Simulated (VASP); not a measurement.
# B2W (P6/mmm) in VASP: a series of runs

B2W is run at these levels: PBEsol; tasks: relaxation of shape and atoms at fixed volume, single point, relaxation of cell and atoms.

Program: VASP 6.6.1. These are calculated values, not measurements. Logs are shortened: lines on timing, memory, paths and dates and some standing lists are left out, and cuts for length are marked.

## Step 1: The cell of the first run

It takes space group P6/mmm (No. 191, hexagonal). The conventional cell has a = 2.979 Å, b = 2.979 Å, c = 3.284 Å, α = 90.00°, β = 90.00°, γ = 120.00°. Within 2.3 Å of B (site symmetry -6m2) lie 3 B at 1.72 Å. W (site symmetry 6/mmm) has 12 B at 2.38 Å and 6 W at 2.98 Å within 3.1 Å.

## Step 2: Relaxation of shape and atoms at fixed volume, PBEsol (volume scaled by 0.97)

The input, INCAR:

```
PREC     = Accurate       # precision mode
ENCUT    = 600            # plane-wave cutoff, eV
EDIFF    = 1E-6           # SCF threshold, eV
ISMEAR   = 0              # smearing method
SIGMA    = 0.1            # smearing width, eV
LREAL    = False          # projectors in reciprocal space
LASPH    = True           # aspherical terms in the spheres
NELM     = 100            # most SCF steps
ALGO     = Normal         # electronic algorithm
ISIF     = 4              # what is computed and relaxed
LWAVE    = False          # write WAVECAR
LCHARG   = False          # write CHGCAR
GGA      = PS             # functional
IBRION   = 2              # ionic algorithm
NSW      = 50             # ionic steps
EDIFFG   = -0.01          # ionic threshold
```

The input, KPOINTS:

```
Automatic mesh
0
Gamma
  18 18 12
```

The input, POSCAR:

```
B2W
1.0
    2.9794551448      0.0000000000      0.0000000000
   -1.4897275724      2.5802838448      0.0000000000
    0.0000000000      0.0000000000      3.2835177467
B W
2 1
Direct
    0.3333333333      0.6666666667      0.5000000000
    0.6666666667      0.3333333333      0.5000000000
    0.0000000000      0.0000000000      0.0000000000
```

Potentials or basis: VASP PAW PBE potentials, release 64 (B, W_sv).

Command:

```
> cat potpaw_PBE.64/B/POTCAR potpaw_PBE.64/W_sv/POTCAR > POTCAR
> mpirun -np 1 vasp_std > vasp.out
```

OUTCAR:

```text
PREC = Accurate
   ENCUT = 600
   EDIFF = 1E-6
   ISMEAR = 0
   LREAL = False
   LASPH = True
   NELM = 100
   ISIF = 4
   GGA = PS
   IBRION = 2
   NSW = 50
   EDIFFG = -0.01

 ion  position               nearest neighbor table
   1  0.333  0.667  0.500-   2 1.72   2 1.72   2 1.72   3 2.38   3 2.38   3 2.38   3 2.38   3 2.38
                             3 2.38
   2  0.667  0.333  0.500-   1 1.72   1 1.72   1 1.72   3 2.38   3 2.38   3 2.38   3 2.38   3 2.38
                             3 2.38
   3  0.000  0.000  0.000-   1 2.38   2 2.38   1 2.38   2 2.38   1 2.38   1 2.38   2 2.38   2 2.38
                             2 2.38   2 2.38   1 2.38   1 2.38

  LATTYP: Found a hexagonal cell.
 ALAT       =     2.9794551448
 C/A-ratio  =     1.1020530893

  Lattice vectors:

 A1 = (   2.9794551448,   0.0000000000,   0.0000000000)
 A2 = (  -1.4897275724,   2.5802838448,   0.0000000000)
 A3 = (   0.0000000000,   0.0000000000,   3.2835177467)

Analysis of symmetry for initial positions (statically):
=====================================================================
 Subroutine PRICEL returns:
 Original cell was already a primitive cell.

 Routine SETGRP: Setting up the symmetry group for a
 hexagonal supercell.

 Subroutine GETGRP returns: Found 24 space group operations
 (whereof 24 operations were pure point group operations)
 out of a pool of 24 trial point group operations.

The static configuration has the point symmetry D_6h.

Analysis of symmetry for dynamics (positions and initial velocities):
=====================================================================
 Subroutine PRICEL returns:
 Original cell was already a primitive cell.

 Routine SETGRP: Setting up the symmetry group for a
 hexagonal supercell.

 Subroutine GETGRP returns: Found 24 space group operations
 (whereof 24 operations were pure point group operations)
 out of a pool of 24 trial point group operations.

The dynamic configuration has the point symmetry D_6h.

 Subroutine INISYM returns: Found 24 space group operations
 (whereof 24 operations are pure point group operations),
 and found     1 'primitive' translations

----------------------------------------------------------------------------------------

                                     Primitive cell

  volume of cell :      25.2432

  direct lattice vectors                    reciprocal lattice vectors
     2.979455145  0.000000000  0.000000000     0.335631836  0.193777131  0.000000000
    -1.489727572  2.580283845  0.000000000     0.000000000  0.387554262  0.000000000
     0.000000000  0.000000000  3.283517747     0.000000000  0.000000000  0.304551422

  length of vectors
     2.979455145  2.979455145  3.283517747     0.387554262  0.387554262  0.304551422

  position of ions in fractional coordinates (direct lattice)
     0.333333333  0.666666667  0.500000000
     0.666666667  0.333333333  0.500000000
     0.000000000  0.000000000  0.000000000

  ion indices of the primitive-cell ions
   primitive index   ion index
                 1           1
                 2           2
                 3           3

----------------------------------------------------------------------------------------

 KPOINTS: Automatic mesh

Automatic generation of k-mesh.
 Grid dimensions read from file:
 generate k-points for:   18   18   12

 Generating k-lattice:

  Cartesian coordinates                     Fractional coordinates (reciprocal lattice)
     0.018646213  0.010765396  0.000000000     0.055555556  0.000000000  0.000000000
     0.000000000  0.021530792  0.000000000     0.000000000  0.055555556  0.000000000
     0.000000000  0.000000000  0.025379285     0.000000000  0.000000000  0.083333333

  Length of vectors
     0.021530792  0.021530792  0.025379285

  Shift w.r.t. Gamma in fractional coordinates (k-lattice)
     0.000000000  0.000000000  0.000000000

 Subroutine IBZKPT returns following result:
 ===========================================

 Found    259 irreducible k-points:

 Following reciprocal coordinates:
            Coordinates               Weight
  0.000000  0.000000  0.000000      1.000000
  0.055556 -0.000000  0.000000      6.000000
  0.111111 -0.000000  0.000000      6.000000
  0.166667 -0.000000  0.000000      6.000000
  0.222222 -0.000000  0.000000      6.000000
  0.277778 -0.000000  0.000000      6.000000
[... 16 lines left out ...]
  0.333333  0.111111  0.000000     12.000000
  0.388889  0.111111  0.000000     12.000000
 [... further k-points ...]
   k-points           NKPTS =    259   k-points in BZ     NKDIM =    259   number of bands    NBANDS=     14
   number of dos      NEDOS =    301   number of ions     NIONS =      3
   total plane-waves  NPLWV =  16128
   dimension x,y,z NGX =    24 NGY =   24 NGZ =   28
   dimension x,y,z NGXF=    48 NGYF=   48 NGZF=   56
   ions per type =               2   1
   NGX,Y,Z   is equivalent  to a cutoff of  13.39, 13.39, 14.18 a.u.
   NGXF,Y,Z  is equivalent  to a cutoff of  26.78, 26.78, 28.35 a.u.
 SYSTEM =  unknown system
   PREC   = accura    normal or accurate (medium, high low for compatibility)
   ISTART =      0    job   : 0-new  1-cont  2-samecut
   ICHARG =      2    charge: 1-file 2-atom 10-const
   ISPIN  =      1    spin polarized calculation?
   LNONCOLLINEAR =      F non collinear calculations
   LSORBIT =      F    spin-orbit coupling
   LASPH  =      T    aspherical Exc in radial PAW
   ENCUT  =  600.0 eV  44.10 Ry    6.64 a.u.   5.95  5.95  6.56*2*pi/ulx,y,z
   NELM   =    100;   NELMIN=  2; NELMDL= -5     # of ELM steps
   EDIFF  = 0.1E-05   stopping-criterion for ELM
   LREAL  =      F    real-space projection
   EDIFFG = -.1E-01   stopping-criterion for IOM
   NSW    =     50    number of steps for IOM
   IBRION =      2    ionic relax: 0-MD 1-quasi-New 2-CG
   NFREE  =      1    steps in history (QN), initial steepest desc. (CG)
   ISIF   =      4    stress and relaxation
   ISYM   =      2    0-nonsym 1-usesym 2-fastsym
   POTIM  = 0.5000    time-step for ionic-motion
   TEBEG  =    0.0;   TEEND  =   0.0 temperature during run
   PSTRESS=    0.0 pullay stress
   NELECT =      20.0000    total number of electrons
   NUPDOWN=      -1.0000    fix difference up-down
   EMIN   =  10.00;   EMAX   =-10.00  energy-range for DOS
   EFERMI =   0.00;   METHOD = LEGACY
   ISMEAR =     0;   SIGMA  =   0.10  broadening in eV -4-tet -1-fermi 0-gaus
   EFERMI_NEDOS =   21; number of points for ismear=-14 and -15
   IALGO  =     38    algorithm
   IMIX   =      4    mixing-type and parameters
     AMIX     =   0.40;   BMIX     =  1.00
     AMIX_MAG =   1.60;   BMIX_MAG =  1.00
  volume/ion in A,a.u.               =       8.41        56.78
  Fermi-wavevector in a.u.,A,eV,Ry     =   1.514852  2.862656 31.222339  2.294777
  Thomas-Fermi vector in A             =   2.624454
   LORBIT       =      0    0 simple, 1 ext, 2 COOP (PROOUT), +10 PAW based schemes
   GGA     = PS    functional components
   LHFCALC =     F    Hartree Fock is set to
   AEXX    =    0.0000 exact exchange contribution
   IVDW    =     0    specifies the selected vdW correction
   LEPSILON=     F    determine dielectric tensor
   LRPA    =     F    only Hartree local field effects (RPA)
 conjugate gradient relaxation of ions
 non-spin polarized calculation
 Gauss-broadening in eV      SIGMA  =   0.10
  energy-cutoff  :      600.00
  volume of cell :       25.24
 maximum number of plane-waves:       862
 NGX is ok and might be reduce to    24
   NGX = 11   NGY = 11   NGZ = 13

--------------------------------------- Ionic step        1  -------------------------------------------

 number of electron      20.0000000 magnetization

 Free energy of the ion-electron system (eV)
  ---------------------------------------------------
  ext. energy  EPLUGINS =         0.00000000
  ---------------------------------------------------
  free energy    TOTEN  =       -28.24044512 eV

  energy without entropy =      -28.23376676  energy(sigma->0) =      -28.23710594

------------------------ aborting loop because EDIFF is reached ----------------------------------------

  FORCE on cell =-STRESS in cart. coord.  units (eV):
  Direction    XX          YY          ZZ          XY          YZ          ZX
  --------------------------------------------------------------------------------------
  -------------------------------------------------------------------------------------
  Total        1.9696964      1.9696964      1.7850619      0.0000000      0.0000000      0.0000000
  in kB      125.0161641    125.0161641    113.2974543      0.0000000      0.0000000      0.0000000
  external PRESSURE =     121.1099275 kB  Pullay stress =       0.0000000 kB
[... 59 lines left out ...]
  energy  without entropy=      -28.2340302155  energy(sigma->0) =      -28.23736538

--------------------------------------- Ionic step        3  -------------------------------------------

 number of electron      20.0000000 magnetization

 Free energy of the ion-electron system (eV)
  ---------------------------------------------------
  ext. energy  EPLUGINS =         0.00000000
  ---------------------------------------------------
  free energy    TOTEN  =       -28.24076446 eV

  energy without entropy =      -28.23410592  energy(sigma->0) =      -28.23743519

 E-fermi :  12.6324     XC(G=0): -13.8736

 val. band max:       12.6317266297   @ k =   0.1111  -0.0000   0.4167
 cond. band min:      12.6387849275   @ k =   0.2778   0.0556   0.0000
 fundamental gap:      0.0070582978
 Fermi energy:        12.6323850434

 k-point     1 :       0.0000    0.0000    0.0000
  band No.  band energies     occupation
      1     -62.3734      2.00000
      2     -26.7503      2.00000
      3     -26.3696      2.00000
      4     -26.3696      2.00000
      5      -3.6028      2.00000
      6       6.6771      2.00000
      7       7.4090      2.00000
      8       7.4090      2.00000
      9       8.2466      2.00000
     10      13.1228      0.00000
     11      13.1228      0.00000
     12      15.2386      0.00000
     13      15.2386      0.00000
     14      16.7840      0.00000
[... 375 lines left out ...]
 k-point    24 :       0.3889    0.1111    0.0000
  band No.  band energies     occupation
      1     -62.3318      2.00000
      2     -26.9693      2.00000
      3     -26.6448      2.00000
      4     -26.5647      2.00000
      5       0.2556      2.00000
      6       2.2847      2.00000
      7       5.7513      2.00000
      8       6.1780      2.00000
      9       8.6898      2.00000
     10      10.6018      2.00000
     11      13.5269      0.00000
     12      15.3361      0.00000
     13      15.6885      0.00000
     14      18.7837      0.00000

 [... further k-points ...]

------------------------ aborting loop because EDIFF is reached ----------------------------------------

  FORCE on cell =-STRESS in cart. coord.  units (eV):
  Direction    XX          YY          ZZ          XY          YZ          ZX
  --------------------------------------------------------------------------------------
  -------------------------------------------------------------------------------------
  Total        1.8827342      1.8827342      1.8785042     -0.0000000      0.0000000     -0.0000000
  in kB      119.4966961    119.4966961    119.2282161     -0.0000000      0.0000000     -0.0000000
  external PRESSURE =     119.4072028 kB  Pullay stress =       0.0000000 kB
[... 18 lines left out ...]
  FREE ENERGIE OF THE ION-ELECTRON SYSTEM (eV)
  ---------------------------------------------------
  free  energy   TOTEN  =       -28.2407644596 eV

  energy  without entropy=      -28.2341059159  energy(sigma->0) =      -28.23743519

 reached required accuracy - stopping structural energy minimisation
```

It took 4 min on 1 thread of Intel Xeon Platinum 8259CL at 2.50GHz (Skylake/Cascade Lake), shared host; peak memory 0.24 GiB.

Results:

```yaml
Free_energy: -28.2408 eV
Energy_gained_by_relaxing: 0.1 meV/atom
Ionic_steps: 3
Pressure_after_relaxing: 11.9 GPa
Band_gap_on_the_k_mesh: zero (band 10 reaches 14.04 eV, above the bottom of band 11 at 10.31 eV)
```

The path:
```
step  energy change (eV)  largest force (eV/Å)  pressure (GPa)  volume (Å³)
   1              0.0000                0.0000           12.11        25.24
   2             -0.0003                0.0000           12.00        25.24
   3             -0.0003                0.0000           11.94        25.24
```

Final structure:
```xyz
3
Lattice="2.9848 0.0000 0.0000 -1.4924 2.5849 0.0000 0.0000 0.0000 3.2717" Properties=species:S:1:pos:R:3 pbc="T T T"
B     0.0000    1.7233    1.6359
B     1.4924    0.8616    1.6359
W     0.0000    0.0000    0.0000
```

Levels at points of the mesh, in eV from the Fermi level:
| k point | band 7 | band 8 | band 9 | band 10 | band 11 | band 12 | band 13 | band 14 |
| --- | --- | --- | --- | --- | --- | --- | --- | --- |
| (0.00, 0.00, 0.00) | -5.22 | -5.22 | -4.39 | 0.49 | 0.49 | 2.61 | 2.61 | 4.15 |
| (0.50, 0.00, 0.00) | -6.66 | -5.82 | -5.01 | -0.62 | 1.19 | 2.20 | 2.93 | 5.27 |
| (0.00, 0.00, 0.50) | -2.57 | -2.57 | -2.36 | -2.36 | -2.32 | -2.32 | -0.64 | 4.41 |
| (0.50, 0.00, 0.50) | -7.51 | -7.26 | -4.68 | 1.09 | 2.56 | 3.53 | 4.89 | 4.91 |

Caveat: the cell differs from its parent crystal (volume scaled by 0.97); the PAW data sets were made with another functional, which shifts forces and pressure a little; spin-orbit coupling is left out, which moves the levels of the heavy elements.

## Step 3: Single point, PBEsol

This run uses another cell than the first one, of 8.67 Å³/atom, 1.031 times its volume.

The input, INCAR:

```
ALGO = Normal ; EDIFF = 1E-6
ENCUT = 520 ; GGA = PS
ISIF = 2 ; ISMEAR = 0
LASPH = True ; LCHARG = True
LELF = True ; LREAL = False
LVHAR = True ; LWAVE = False
NBANDS = 17 ; NELM = 80
PREC = Accurate ; SIGMA = 0.1
```

The input, KPOINTS:

```
k-points
0
Gamma
  18 18 12
```

The input, POSCAR:

```
B2W
1.0
    3.0098682797      0.0000000000      0.0000000000
   -1.5049341399      2.6066223923      0.0000000000
    0.0000000000      0.0000000000      3.3167931189
B W
2 1
Direct
    0.3333333333      0.6666666667      0.5000000000
    0.6666666667      0.3333333333      0.5000000000
    0.0000000000      0.0000000000      0.0000000000
```

Potentials or basis: VASP PAW PBE potentials, release 64 (B, W_sv).

Command:

```
> cat potpaw_PBE.64/B/POTCAR potpaw_PBE.64/W_sv/POTCAR > POTCAR
> mpirun -np 1 vasp_std > vasp.out
```

Wall time 33 s (1 thread of Intel Xeon 6975P-C (Granite Rapids), shared host); peak memory 0.23 GiB.

The run converged. Its results:

| Item | Value |
| --- | --- |
| Free energy | -28.2694 eV |
| Pressure | 0.9 GPa |
| Band gap on the k mesh | zero (band 10 reaches 13.50 eV, above the bottom of band 11 at 9.97 eV) |

Levels at points of the mesh, in eV from the Fermi level:
```
           k point  band 7  band 8  band 9  band 10  band 11  band 12  band 13  band 14
(0.00, 0.00, 0.00)   -5.00   -5.00   -4.34     0.47     0.47     2.49     2.49     4.16
(0.50, 0.00, 0.00)   -6.47   -5.59   -4.86    -0.60     1.19     2.16     2.83     5.15
(0.00, 0.00, 0.50)   -2.41   -2.41   -2.24    -2.24    -2.21    -2.21    -0.70     4.48
(0.50, 0.00, 0.50)   -7.26   -7.00   -4.60     0.97     2.48     3.48     4.61     4.67
```

Caveat: the PAW data sets were made with another functional, which shifts forces and pressure a little; spin-orbit coupling is left out, which moves the levels of the heavy elements.

## Step 4: Relaxation of cell and atoms, PBEsol

This run uses another cell than the first one, of 8.67 Å³/atom, 1.031 times its volume.

The input, INCAR:

```
PREC     = Accurate       # precision mode
ENCUT    = 600            # plane-wave cutoff, eV
EDIFF    = 1E-6           # SCF threshold, eV
ISMEAR   = 0              # smearing method
SIGMA    = 0.1            # smearing width, eV
LREAL    = False          # projectors in reciprocal space
LASPH    = True           # aspherical terms in the spheres
NELM     = 80             # most SCF steps
ALGO     = Normal         # electronic algorithm
ISIF     = 3              # what is computed and relaxed
LWAVE    = False          # write WAVECAR
LCHARG   = False          # write CHGCAR
GGA      = PS             # functional
IBRION   = 2              # ionic algorithm
NSW      = 100            # ionic steps
EDIFFG   = -0.005         # ionic threshold
```

The input, KPOINTS:

```
regular mesh
0
Gamma
  18 18 12
```

The input, POSCAR:

```
B2W
1.0
    3.0065271664      0.0000000000      0.0000000000
   -1.5032635832      2.6037289033      0.0000000000
    0.0000000000      0.0000000000      3.3245063683
B W
2 1
Direct
    0.3333333333      0.6666666667      0.5000000000
    0.6666666667      0.3333333333      0.5000000000
    0.0000000000      0.0000000000      0.0000000000
```

Command:

```
> cat potpaw_PBE.64/B/POTCAR potpaw_PBE.64/W_sv/POTCAR > POTCAR
> mpirun -np 1 vasp_std > vasp.out
```

It took 77 s on 1 thread of Intel Xeon 6975P-C (Granite Rapids), shared host; peak memory 0.24 GiB.

It converged, with:

```yaml
Free_energy: -28.2719 eV
Relaxed_volume: 8.70 Å³/atom
Relaxed_cell: a = 3.012 Å, b = 3.012 Å, c = 3.320 Å, α = 90.00°, β = 90.00°, γ = 120.00°
Space_group_after_relaxing_to_0.05_Å: P6/mmm (No. 191)
Energy_gained_by_relaxing: 0.1 meV/atom
Ionic_steps: 5
Pressure_after_relaxing: 0.0 GPa
Band_gap_on_the_k_mesh: zero (band 10 reaches 13.45 eV, above the bottom of band 11 at 9.94 eV)
```

The path:
```tsv
step	energy change (eV)	largest force (eV/Å)	pressure (GPa)	volume (Å³)
1	0.0000	0.0000	0.98	26.02
2	0.0004	0.0000	-1.72	26.22
3	-0.0002	0.0000	-0.10	26.10
4	-0.0003	0.0000	-0.05	26.09
5	-0.0003	0.0000	0.00	26.09
```

Final structure:
```
B W
1.0
     3.01225    0.00000    0.00000
    -1.50613    2.60869    0.00000
     0.00000    0.00000    3.31988
B W
2 1
Direct
  0.33333 0.66667 0.50000
  0.66667 0.33333 0.50000
  0.00000 0.00000 0.00000
```

Levels at points of the mesh, in eV from the Fermi level:
```tsv
k point	band 8	band 9	band 10	band 11	band 12	band 13
(0.00, 0.00, 0.00)	-4.99	-4.33	0.47	0.47	2.48	2.48
(0.50, 0.00, 0.00)	-5.57	-4.85	-0.60	1.19	2.15	2.82
(0.00, 0.00, 0.50)	-2.40	-2.23	-2.23	-2.20	-2.20	-0.70
(0.50, 0.00, 0.50)	-6.98	-4.59	0.96	2.48	3.47	4.59
```

Caveat: the PAW data sets were made with another functional, which shifts forces and pressure a little; spin-orbit coupling is left out, which moves the levels of the heavy elements.

## Step 5: Overview

```tsv
task	cell	cutoff (eV)	gap on the mesh (eV)	pressure (GPa)
relaxation of shape and atoms at fixed volume	relaxed from a = 2.979, b = 2.979, c = 3.284 Å, angles 90.0, 90.0, 120.0°, 3 atoms	600	none	11.9
single point	a = 3.010, b = 3.010, c = 3.317 Å, angles 90.0, 90.0, 120.0°, 3 atoms	520	none	0.9
relaxation of cell and atoms	relaxed from a = 3.007, b = 3.007, c = 3.325 Å, angles 90.0, 90.0, 120.0°, 3 atoms	600	none	0.0
```

Alike in all rows: level PBEsol; potentials or basis VASP PAW PBE potentials, release 64 (B, W_sv); no spin polarisation; k mesh 18 × 18 × 12; smearing gaussian 0.1 eV.

Caveats: the PAW data sets were made with another functional, which shifts forces and pressure a little; spin-orbit coupling is left out, which moves the levels of the heavy elements.

Total energies depend on the potentials used, so only differences within one code and one set of settings carry meaning.
